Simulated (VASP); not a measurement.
# SrO: NMR shieldings, part 3 of 3

Aim: NMR shielding tensors and field gradients of SrO. The cell is of the rock-salt type, one of the forms listed for this formula. The start is a cell from a database of measured crystal structures.

VASP 6.6.1, plane waves and PAW; the level of theory is named at each step.

So far. Step 2 (Ground state): The cell has a gap of 3.26 eV on this mesh and a pressure of +3.9 GPa, which holds the misfit of the given cell and coordinates with this functional, and any error of cutoff, mesh and data sets. Spin-orbit coupling is left out, which can shift or reorder these edges.

The database entry behind the starting cell differs from later determinations by our own check (about 0.5 % short), so it need not match the best structure at ambient conditions.

### Step 4. Another functional, PAW release LDA 64

This step: chemical shifts by linear response (GIPAW), LDA; plane waves and PAW (Sr_sv, O) (VASP 6.6.1).

The functional is changed, to see how much the shieldings depend on it.

Input file INCAR:

```
SYSTEM = SrO
PREC = Accurate
ENCUT = 560
EDIFF = 1E-09
NELM = 100
ISMEAR = 0
SIGMA = 0.01
LREAL = .FALSE.
ALGO = Normal
GGA = CA
NBANDS = 14
LWAVE = .FALSE.
LCHARG = .FALSE.
KPAR = 2
LCHIMAG = .TRUE.
LEFG = .TRUE.
DQ = 0.001
ICHIBARE = 1
LNMR_SYM_RED = .TRUE.
```

Input file POSCAR:

```
SrO
1.0
    0.0000000000      2.5663000000      2.5663000000
    2.5663000000      0.0000000000      2.5663000000
    2.5663000000      2.5663000000      0.0000000000
Sr O
1 1
Direct
    0.5000000000      0.5000000000      0.5000000000
    0.0000000000      0.0000000000      0.0000000000
```

Input file KPOINTS:

```
Automatic mesh
0
Gamma
8 8 8
0 0 0
```

The projector-augmented-wave data sets are Sr_sv and O (LDA family, release 64).

On the command line:

```bash
$ mpirun -np 2 vasp_std
```

Log:

```text
[banner, memory and clock lines left out]
running    2 mpi-ranks, on    1 nodes
 distrk:  each k-point on    1 cores,    2 groups
 distr:  one band on    1 cores,    1 groups

 POSCAR found type information on POSCAR SrO
 POSCAR found :  2 types and       2 ions
 LDA part: xc-table for (Slater(with rela. corr.)+CA(PZ))
 , standard interpolation
 POSCAR, INCAR and KPOINTS ok, starting setup
 FFT: planning ... GRIDC
 FFT: planning ... GRID_SOFT
 FFT: planning ... GRID
 WAVECAR not read
 entering main loop
       N       E                     dE             d eps       ncg     rms          rms(c)
DAV:   1     0.676744174985E+02    0.67674E+02   -0.82589E+03   812   0.114E+03
DAV:   2    -0.117179662289E+02   -0.79392E+02   -0.72787E+02  1098   0.235E+02
DAV:   3    -0.154903295092E+02   -0.37724E+01   -0.37532E+01  1216   0.454E+01
DAV:   4    -0.155607878454E+02   -0.70458E-01   -0.70445E-01   976   0.456E+00
DAV:   5    -0.155615106282E+02   -0.72278E-03   -0.72277E-03  1090   0.366E-01    0.174E+01
DAV:   6    -0.136033665079E+02    0.19581E+01   -0.69812E+00   830   0.207E+01    0.210E+01
DAV:   7    -0.134267158486E+02    0.17665E+00   -0.41231E-01   956   0.561E+00    0.116E+01
DAV:   8    -0.133772693258E+02    0.49447E-01   -0.13792E-01   986   0.357E+00    0.131E+00
DAV:   9    -0.133783007656E+02   -0.10314E-02   -0.62452E-03  1198   0.490E-01    0.287E-01
DAV:  10    -0.133781768060E+02    0.12396E-03   -0.32493E-04   884   0.204E-01    0.160E-01
DAV:  11    -0.133782008369E+02   -0.24031E-04   -0.48527E-05   932   0.633E-02    0.186E-02
DAV:  12    -0.133782024781E+02   -0.16411E-05   -0.33284E-06   956   0.143E-02    0.110E-02
DAV:  13    -0.133782022071E+02    0.27091E-06   -0.13258E-06   944   0.854E-03    0.211E-03
DAV:  14    -0.133782022232E+02   -0.16096E-07   -0.75128E-08   928   0.245E-03    0.117E-03
DAV:  15    -0.133782022226E+02    0.65734E-09   -0.20857E-09   972   0.444E-04
ion   1
     0.0000000     0.0000000     0.0000000    -0.0000000    -0.0000000     0.0000000
     0.0000516     0.0000000     0.0000000    -0.0000000    -0.0000000     0.0000000
     0.0000711     0.0000000     0.0000000    -0.0000000    -0.0000000     0.0000000
     0.0000979     0.0000000     0.0000000    -0.0000000    -0.0000000     0.0000000
     0.0001348     0.0000000     0.0000000    -0.0000000    -0.0000000     0.0000000

     0.0000000     0.0000000     0.0000000    -0.0000000    -0.0000000     0.0000000
     0.0000516     0.0000000     0.0000000    -0.0000000    -0.0000000     0.0000000
     0.0000711     0.0000000     0.0000000    -0.0000000    -0.0000000     0.0000000
     0.0000979     0.0000000     0.0000000    -0.0000000    -0.0000000     0.0000000
     0.0001348     0.0000000     0.0000000    -0.0000000    -0.0000000     0.0000000

ion   2
     0.0000000     0.0000000     0.0000000    -0.0000000    -0.0000000    -0.0000000
     0.0000293     0.0000000     0.0000000    -0.0000000    -0.0000000    -0.0000000
     0.0000403     0.0000000     0.0000000    -0.0000000    -0.0000000    -0.0000000
     0.0000555     0.0000000     0.0000000    -0.0000000    -0.0000000    -0.0000000
     0.0000765     0.0000000     0.0000000    -0.0000000    -0.0000000    -0.0000000

     0.0000000     0.0000000     0.0000000    -0.0000000    -0.0000000    -0.0000000
     0.0000293     0.0000000     0.0000000    -0.0000000    -0.0000000    -0.0000000
     0.0000403     0.0000000     0.0000000    -0.0000000    -0.0000000    -0.0000000
     0.0000555     0.0000000     0.0000000    -0.0000000    -0.0000000    -0.0000000
     0.0000765     0.0000000     0.0000000    -0.0000000    -0.0000000    -0.0000000

   1 F= -.13378202E+02 E0= -.13378202E+02  d E =-.817275-147
DAV:   1    -0.161263721596E+03   -0.16126E+03    0.00000E+00     0   0.000E+00
DAV:   2    -0.161263721596E+03    0.00000E+00    0.00000E+00     0   0.000E+00
BDIR= 1  IDIR= 2  IQ= -1
DAV:   1    -0.322507969436E+03   -0.32251E+03   -0.77580E-03   836   0.856E-01
DAV:   2    -0.322508016398E+03   -0.46962E-04   -0.46962E-04   962   0.177E-01
DAV:   3    -0.322508016489E+03   -0.91631E-07   -0.91675E-07   992   0.731E-03
DAV:   4    -0.322508016490E+03   -0.99283E-09   -0.94252E-09  1030   0.700E-04
       N       E                     dE             d eps       ncg     rms
RMM:   1    -0.526771053459E+02   -0.52677E+02   -0.64400E+01  1493   0.425E+01
RMM:   2    -0.549882443997E+02   -0.23111E+01   -0.65507E+00  1724   0.821E+00
RMM:   3    -0.550945343876E+02   -0.10629E+00   -0.21480E-01  1703   0.139E+00
RMM:   4    -0.551002304685E+02   -0.56961E-02   -0.16851E-02  1786   0.280E-01
RMM:   5    -0.551004768538E+02   -0.24639E-03   -0.66360E-04  1745   0.471E-02
RMM:   6    -0.551004950413E+02   -0.18187E-04   -0.64038E-05  1741   0.102E-02
RMM:   7    -0.551004966901E+02   -0.16488E-05   -0.51275E-06  1508   0.214E-03
RMM:   8    -0.551004968470E+02   -0.15692E-06   -0.48405E-07  1339   0.502E-04
RMM:   9    -0.551004968642E+02   -0.17180E-07   -0.70110E-08  1211   0.148E-04
RMM:  10    -0.551004968651E+02   -0.91105E-09   -0.27977E-09  1023   0.578E-05
BDIR= 1  IDIR= 2  IQ=  0
DAV:   1    -0.322527412063E+03   -0.32253E+03   -0.39741E-10   478   0.234E-04
DAV:   2    -0.322527412063E+03   -0.46612E-11   -0.92914E-11   460   0.759E-05
       N       E                     dE             d eps       ncg     rms
RMM:   1    -0.527105671451E+02   -0.52711E+02   -0.64623E+01  1494   0.425E+01
RMM:   2    -0.550244219806E+02   -0.23139E+01   -0.65509E+00  1727   0.820E+00
RMM:   3    -0.551302978421E+02   -0.10588E+00   -0.21277E-01  1671   0.139E+00
RMM:   4    -0.551360986640E+02   -0.58008E-02   -0.18125E-02  1742   0.283E-01
RMM:   5    -0.551363441547E+02   -0.24549E-03   -0.64794E-04  1687   0.470E-02
RMM:   6    -0.551363617620E+02   -0.17607E-04   -0.61462E-05  1646   0.993E-03
RMM:   7    -0.551363633525E+02   -0.15905E-05   -0.49541E-06  1416   0.209E-03
RMM:   8    -0.551363635028E+02   -0.15034E-06   -0.46024E-07  1233   0.474E-04
RMM:   9    -0.551363635192E+02   -0.16444E-07   -0.67694E-08  1090   0.144E-04
RMM:  10    -0.551363635201E+02   -0.85895E-09   -0.26026E-09   928   0.568E-05
BDIR= 1  IDIR= 2  IQ=  1
DAV:   1    -0.322546496811E+03   -0.32255E+03   -0.77587E-03   830   0.856E-01
DAV:   2    -0.322546543817E+03   -0.47006E-04   -0.47006E-04   968   0.177E-01
DAV:   3    -0.322546543908E+03   -0.91190E-07   -0.91187E-07  1006   0.733E-03
DAV:   4    -0.322546543909E+03   -0.66302E-09   -0.72535E-09  1010   0.628E-04
       N       E                     dE             d eps       ncg     rms
RMM:   1    -0.527372519497E+02   -0.52737E+02   -0.64784E+01  1494   0.425E+01
RMM:   2    -0.550601704004E+02   -0.23229E+01   -0.65789E+00  1726   0.821E+00
[...]
DAV:   2    -0.322543309569E+03   -0.51082E-04   -0.51082E-04   926   0.174E-01
DAV:   3    -0.322543309690E+03   -0.12166E-06   -0.12160E-06  1044   0.732E-03
DAV:   4    -0.322543309691E+03   -0.76557E-09   -0.88010E-09   988   0.666E-04
       N       E                     dE             d eps       ncg     rms
RMM:   1    -0.499786252500E+02   -0.49979E+02   -0.55380E+01  1563   0.420E+01
RMM:   2    -0.520807824341E+02   -0.21022E+01   -0.80753E+00  1758   0.781E+00
RMM:   3    -0.521803693285E+02   -0.99587E-01   -0.22168E-01  1730   0.137E+00
RMM:   4    -0.521866093408E+02   -0.62400E-02   -0.22031E-02  1847   0.281E-01
RMM:   5    -0.521869540670E+02   -0.34473E-03   -0.84391E-04  1759   0.552E-02
RMM:   6    -0.521869810640E+02   -0.26997E-04   -0.11150E-04  1793   0.124E-02
RMM:   7    -0.521869833751E+02   -0.23111E-05   -0.60520E-06  1548   0.255E-03
RMM:   8    -0.521869835906E+02   -0.21544E-06   -0.74267E-07  1336   0.597E-04
RMM:   9    -0.521869836129E+02   -0.22301E-07   -0.63757E-08  1225   0.168E-04
RMM:  10    -0.521869836148E+02   -0.19421E-08   -0.42784E-09  1084   0.617E-05
RMM:  11    -0.521869836149E+02   -0.12211E-09   -0.30771E-10  1002   0.450E-05
BDIR= 3  IDIR= 1  IQ=  0
DAV:   1    -0.322527412063E+03   -0.32253E+03   -0.39727E-10   478   0.234E-04
DAV:   2    -0.322527412063E+03   -0.13870E-10   -0.93216E-11   460   0.759E-05
       N       E                     dE             d eps       ncg     rms
RMM:   1    -0.499822178901E+02   -0.49982E+02   -0.55408E+01  1562   0.420E+01
RMM:   2    -0.520897822884E+02   -0.21076E+01   -0.80953E+00  1755   0.782E+00
RMM:   3    -0.521911579455E+02   -0.10138E+00   -0.22846E-01  1696   0.140E+00
RMM:   4    -0.521975493394E+02   -0.63914E-02   -0.22224E-02  1805   0.283E-01
RMM:   5    -0.521978997632E+02   -0.35042E-03   -0.86180E-04  1705   0.563E-02
RMM:   6    -0.521979272337E+02   -0.27470E-04   -0.11352E-04  1733   0.125E-02
RMM:   7    -0.521979295946E+02   -0.23609E-05   -0.61703E-06  1469   0.256E-03
RMM:   8    -0.521979298144E+02   -0.21988E-06   -0.75961E-07  1264   0.600E-04
RMM:   9    -0.521979298374E+02   -0.22932E-07   -0.65955E-08  1150   0.168E-04
RMM:  10    -0.521979298394E+02   -0.19793E-08   -0.43994E-09  1013   0.612E-05
RMM:  11    -0.521979298395E+02   -0.12635E-09   -0.31436E-10   939   0.447E-05
BDIR= 3  IDIR= 1  IQ=  1
DAV:   1    -0.322511767048E+03   -0.32251E+03   -0.76377E-03   872   0.853E-01
DAV:   2    -0.322511818085E+03   -0.51038E-04   -0.51038E-04   920   0.173E-01
DAV:   3    -0.322511818210E+03   -0.12405E-06   -0.12403E-06  1036   0.726E-03
DAV:   4    -0.322511818211E+03   -0.10621E-08   -0.10715E-08   996   0.718E-04
DAV:   5    -0.322511818211E+03   -0.33424E-10   -0.24210E-10   652   0.747E-05
       N       E                     dE             d eps       ncg     rms
RMM:   1    -0.499853701394E+02   -0.49985E+02   -0.55438E+01  1563   0.420E+01
RMM:   2    -0.520995442290E+02   -0.21142E+01   -0.81275E+00  1754   0.782E+00
RMM:   3    -0.522014704153E+02   -0.10193E+00   -0.22919E-01  1733   0.140E+00
RMM:   4    -0.522079085189E+02   -0.64381E-02   -0.22449E-02  1846   0.284E-01
RMM:   5    -0.522082636435E+02   -0.35512E-03   -0.87179E-04  1759   0.565E-02
RMM:   6    -0.522082915882E+02   -0.27945E-04   -0.11561E-04  1794   0.126E-02
RMM:   7    -0.522082940017E+02   -0.24135E-05   -0.62934E-06  1548   0.257E-03
RMM:   8    -0.522082942262E+02   -0.22452E-06   -0.77769E-07  1340   0.606E-04
RMM:   9    -0.522082942498E+02   -0.23599E-07   -0.68172E-08  1221   0.170E-04
RMM:  10    -0.522082942518E+02   -0.20236E-08   -0.45544E-09  1083   0.623E-05
RMM:  11    -0.522082942519E+02   -0.13085E-09   -0.32109E-10  1000   0.451E-05
BDIR= 3  IDIR= 2  IQ= -1
DAV:   1    -0.322507969436E+03   -0.32251E+03   -0.77580E-03   836   0.856E-01
DAV:   2    -0.322508016398E+03   -0.46962E-04   -0.46962E-04   962   0.177E-01
DAV:   3    -0.322508016489E+03   -0.91663E-07   -0.91675E-07   992   0.731E-03
DAV:   4    -0.322508016491E+03   -0.10165E-08   -0.94258E-09  1030   0.700E-04
       N       E                     dE             d eps       ncg     rms
RMM:   1    -0.561462540675E+02   -0.56146E+02   -0.77434E+01  1526   0.432E+01
RMM:   2    -0.594079074717E+02   -0.32617E+01   -0.11011E+01  1727   0.915E+00
RMM:   3    -0.595562460879E+02   -0.14834E+00   -0.27261E-01  1700   0.165E+00
RMM:   4    -0.595655392704E+02   -0.92932E-02   -0.31426E-02  1801   0.370E-01
RMM:   5    -0.595660471917E+02   -0.50792E-03   -0.97144E-04  1742   0.685E-02
RMM:   6    -0.595660779410E+02   -0.30749E-04   -0.11706E-04  1722   0.152E-02
RMM:   7    -0.595660805015E+02   -0.25606E-05   -0.51328E-06  1529   0.296E-03
RMM:   8    -0.595660807083E+02   -0.20675E-06   -0.75693E-07  1309   0.710E-04
RMM:   9    -0.595660807277E+02   -0.19429E-07   -0.35183E-08  1196   0.163E-04
RMM:  10    -0.595660807297E+02   -0.20318E-08   -0.54697E-09  1035   0.635E-05
RMM:  11    -0.595660807299E+02   -0.14266E-09   -0.30024E-10   941   0.442E-05
BDIR= 3  IDIR= 2  IQ=  0
DAV:   1    -0.322527412063E+03   -0.32253E+03   -0.39748E-10   478   0.234E-04
DAV:   2    -0.322527412063E+03   -0.25580E-10   -0.92683E-11   460   0.759E-05
       N       E                     dE             d eps       ncg     rms
RMM:   1    -0.560913129792E+02   -0.56091E+02   -0.76950E+01  1522   0.432E+01
RMM:   2    -0.593684786903E+02   -0.32772E+01   -0.11115E+01  1731   0.918E+00
RMM:   3    -0.595158418240E+02   -0.14736E+00   -0.26830E-01  1668   0.165E+00
RMM:   4    -0.595253168170E+02   -0.94750E-02   -0.33136E-02  1771   0.371E-01
RMM:   5    -0.595258313706E+02   -0.51455E-03   -0.93835E-04  1694   0.680E-02
RMM:   6    -0.595258620889E+02   -0.30718E-04   -0.12185E-04  1682   0.152E-02
RMM:   7    -0.595258645988E+02   -0.25099E-05   -0.49990E-06  1464   0.291E-03
RMM:   8    -0.595258648013E+02   -0.20255E-06   -0.74167E-07  1246   0.706E-04
RMM:   9    -0.595258648199E+02   -0.18631E-07   -0.34174E-08  1135   0.159E-04
RMM:  10    -0.595258648219E+02   -0.19541E-08   -0.48014E-09   984   0.620E-05
RMM:  11    -0.595258648220E+02   -0.14175E-09   -0.30839E-10   891   0.442E-05
BDIR= 3  IDIR= 2  IQ=  1
DAV:   1    -0.322546496811E+03   -0.32255E+03   -0.77587E-03   830   0.856E-01
DAV:   2    -0.322546543817E+03   -0.47006E-04   -0.47006E-04   968   0.177E-01
DAV:   3    -0.322546543908E+03   -0.91169E-07   -0.91186E-07  1006   0.733E-03
DAV:   4    -0.322546543909E+03   -0.79444E-09   -0.72537E-09  1010   0.628E-04
       N       E                     dE             d eps       ncg     rms
RMM:   1    -0.560704731458E+02   -0.56070E+02   -0.76812E+01  1521   0.431E+01
RMM:   2    -0.593293432794E+02   -0.32589E+01   -0.11036E+01  1735   0.917E+00
RMM:   3    -0.594751634132E+02   -0.14582E+00   -0.26702E-01  1697   0.164E+00
RMM:   4    -0.594845368023E+02   -0.93734E-02   -0.32718E-02  1806   0.370E-01
RMM:   5    -0.594850414536E+02   -0.50465E-03   -0.90814E-04  1736   0.677E-02
RMM:   6    -0.594850731452E+02   -0.31692E-04   -0.12068E-04  1728   0.154E-02
RMM:   7    -0.594850756506E+02   -0.25054E-05   -0.49046E-06  1526   0.291E-03
RMM:   8    -0.594850758507E+02   -0.20013E-06   -0.73239E-07  1317   0.712E-04
RMM:   9    -0.594850758691E+02   -0.18346E-07   -0.33864E-08  1198   0.161E-04
RMM:  10    -0.594850758710E+02   -0.19275E-08   -0.47119E-09  1038   0.630E-05
RMM:  11    -0.594850758712E+02   -0.13814E-09   -0.30587E-10   942   0.444E-05
       N       E                     dE             d eps       ncg     rms
RLQ:   1    -0.632162549145E+00   -0.63216E+00   -0.14340E+00  1326   0.664E+00
RLQ:   2    -0.672603595005E+00   -0.40441E-01   -0.84579E-02  1449   0.732E-01
RLQ:   3    -0.674832283170E+00   -0.22287E-02   -0.39689E-03  1484   0.123E-01
RLQ:   4    -0.674927442233E+00   -0.95159E-04   -0.19883E-04  1461   0.273E-02
RLQ:   5    -0.674931959558E+00   -0.45173E-05   -0.13847E-05  1311   0.575E-03
RLQ:   6    -0.674932177192E+00   -0.21763E-06   -0.50957E-07  1086   0.100E-03
RLQ:   7    -0.674932188548E+00   -0.11356E-07   -0.22294E-08   929   0.223E-04
RLQ:   8    -0.674932189251E+00   -0.70363E-09   -0.15979E-09   820   0.740E-05
```

Run time: 3 min. Hardware: 2 MPI ranks of Intel Xeon Platinum 8259CL at 2.50GHz (Skylake/Cascade Lake), shared host; peak memory 0.41 GiB; 5.9 min of CPU time.

Parts of OUTCAR (step 4):

```text
The static configuration has the point symmetry O_h .

 Found     29 irreducible k-points:

   NELECT =      16.0000    total number of electrons

  Total       -0.6651823     -0.6651823     -0.6651823     -0.0000000      0.0000000      0.0000000
  in kB      -31.5281870    -31.5281870    -31.5281870     -0.0000000      0.0000000      0.0000000
  external PRESSURE =     -31.5281870 kB  Pullay stress =       0.0000000 kB

 POSITION                                       TOTAL-FORCE (eV/Angst)
 -----------------------------------------------------------------------------------
      2.56630      2.56630      2.56630        -0.000000      0.000000      0.000000
      0.00000      0.00000      0.00000         0.000000     -0.000000     -0.000000
 -----------------------------------------------------------------------------------
    total drift:                                0.000000      0.000000      0.000000

  ORBITAL MAGNETIC SUSCEPTIBILITY, excluding core contribution
 -------------------------------------------------------------
  Approximate magnetic susceptibility, pGv (10^-6 cm^3/mole)
     1        -17.616480          0.000000          0.000000
     2          0.000000        -17.616480          0.000000
     3          0.000000          0.000000        -17.616480
 -------------------------------------------------------------
  Approximate magnetic susceptibility, vGv (10^-6 cm^3/mole)
     1        -14.148762          0.000000          0.000000
     2          0.000000        -14.148762          0.000000
     3          0.000000          0.000000        -14.148762

  BDIR labels direction of applied magnetic field (i.e. B0)
  For BDIR==1, B0 along x-axis, etc.
  Induced field listed along cartesian directions for each BDIR
 ------------------------------------------------------------------------------------------
                 EXCLUDING G=0 CONTRIBUTION              INCLUDING G=0 CONTRIBUTION
 ------------------------------------------------------------------------------------------
  ion  BDIR            X           Y           Z                X           Y           Z
          (   iso_shield        span        skew ) (   iso_shield        span        skew )
 ------------------------------------------------------------------------------------------
    1     1    2542.0071      0.0000     -0.0000        2551.1062      0.0000     -0.0000
          2      -0.0000   2542.0071      0.0000          -0.0000   2551.1062      0.0000
          3       0.0000      0.0000   2542.0071           0.0000      0.0000   2551.1062
          (    2542.0071      0.0000      0.0000 ) (    2551.1062      0.0000      0.0000 )

    2     1    -259.8156     -0.0000     -0.0000        -250.7164     -0.0000     -0.0000
          2      -0.0000   -259.8156     -0.0000          -0.0000   -250.7164     -0.0000
          3      -0.0000      0.0000   -259.8156          -0.0000      0.0000   -250.7164
          (    -259.8156      0.0000      0.0000 ) (    -250.7164      0.0000      0.0000 )
 ------------------------------------------------------------------------------------------

[... 10 parts as in an earlier step ...]

[... 1 further part left out ...]
```

Numbers from this step:

```yaml
free_energy_toten: -13.38 eV
fermi_energy: 1.551 eV
pressure: -3.153 GPa
gap_on_the_k_mesh: 3.096 eV
least_direct_gap_on_the_k_mesh: 3.176 eV
```

Valence and core; the G = 0 term is that of a spherical sample. NMR shielding, by row:

```
atom  isotropic shielding (ppm)  span (ppm)  skew  isotropic shielding without the G = 0 term (ppm)
 Sr1                       2551           0     -                                              2542
  O2                     -250.7           0     -                                            -259.8
```

Electric field gradients, by row:

```
atom  Vxx (V/Å²)  Vyy (V/Å²)  Vzz (V/Å²)  asymmetry
 Sr1           0           0           0          -
  O2       0.001       0.001      -0.002          -
```

Against the first run the largest change is -63.9 ppm, on Sr1.

### Step 5. Summary

This step: chemical shifts by linear response (GIPAW), PBE, LDA; plane waves and PAW (VASP 6.6.1).

No new run; the numbers come from the runs before.

Isotropic shieldings. Cost is wall time times ranks on a shared host. Shieldings by setting:

```csv
run,ENCUT (eV),k mesh,Sr1 b (ppm),O2 a (ppm),cost (core minutes)
first run,560,8x8x8,2615,-213.5,6.13
another functional,560,8x8x8,2551,-250.7,6.03
```

### Step 6. Results

| Quantity | Value |
| --- | --- |
| Sr, isotropic shielding | 2615 ppm |
| O, isotropic shielding | -213.5 ppm |

In words: At PBE the isotropic shieldings are Sr 2615 ppm; O -213.5 ppm. In the first run all tensors are isotropic to 0.5 ppm, as the cubic site symmetry asks. In the undistorted cell the field gradients vanish by symmetry; what its table shows is numerical noise. Against the first shielding run, the one with another functional moves the shieldings by at most 64 ppm. Shifts were not obtained, since a shift is the shielding of a reference compound, computed alike, less these values. The G = 0 term is the part set by the sample's shape, taken here for a sphere. Spin-orbit effects on the shifts of and near heavy atoms are left out. No finer mesh was run. The cell is of the rock-salt type, one of the forms listed for this formula. The given cell is kept, although it stands at +3.9 GPa at PBE and ENCUT = 560 eV, which holds the mismatch of the given cell with this functional and any basis-set error.

[Lines on the potential files, build, host, timing and source positions are cut from VASP's logs without a mark.]

[Logs are printed without paths, hosts, clocks, repeated set-up lines and the standing remarks that a program may print on its own settings, such as how far it seeks lower states.]

[Hosts, paths, dates, database ids (printed as entryN), source tags and the programs' standing remarks are cut or masked in the printed files.]
